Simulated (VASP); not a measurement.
A run of VASP 6.6.1:

Contents of INCAR:

```
PREC     = Accurate       # precision mode
ENCUT    = 520            # plane-wave cutoff, eV
EDIFF    = 1E-6           # SCF threshold, eV
ISMEAR   = -1             # smearing method
SIGMA    = 0.1            # smearing width, eV
LREAL    = False          # projectors in reciprocal space
LASPH    = True           # aspherical terms in the spheres
NELM     = 60             # most SCF steps
ALGO     = Normal         # electronic algorithm
ISIF     = 2              # what is computed and relaxed
LWAVE    = False          # write WAVECAR
LCHARG   = True           # write CHGCAR
GGA      = PS             # functional
LELF     = True           # ELF
LVHAR    = True         
NBANDS   = 28             # bands
```

KPOINTS

```
regular mesh
0
Gamma
  4 4 4
```

POSCAR

```
Ba3Sr
1.0
    0.0000000000      4.8496527273      4.8496527273
    4.8496527273      0.0000000000      4.8496527273
    4.8496527273      4.8496527273      0.0000000000
Ba Sr
3 1
Direct
    0.2500000000      0.2500000000      0.2500000000
    0.7500000000      0.7500000000      0.7500000000
    0.5000000000      0.5000000000      0.5000000000
    0.0000000000      0.0000000000      0.0000000000
```

Potentials or basis: VASP PAW PBE potentials, release 64 (Ba_sv, Sr_sv).

Launch:

```bash
$ cat potpaw_PBE.64/Ba_sv/POTCAR potpaw_PBE.64/Sr_sv/POTCAR > POTCAR
$ mpirun -np 1 vasp_std > vasp.out
```

Hardware: 1 thread of Oxide Virtual Turin-like Processor, with other jobs on the host.

Q: How long does it take, and how much memory?

A: Wall time 54 s on 1 thread of Oxide Virtual Turin-like Processor, with other jobs on the host, peak memory 0.36 GiB. Counts: scf iterations 12, k points 8.
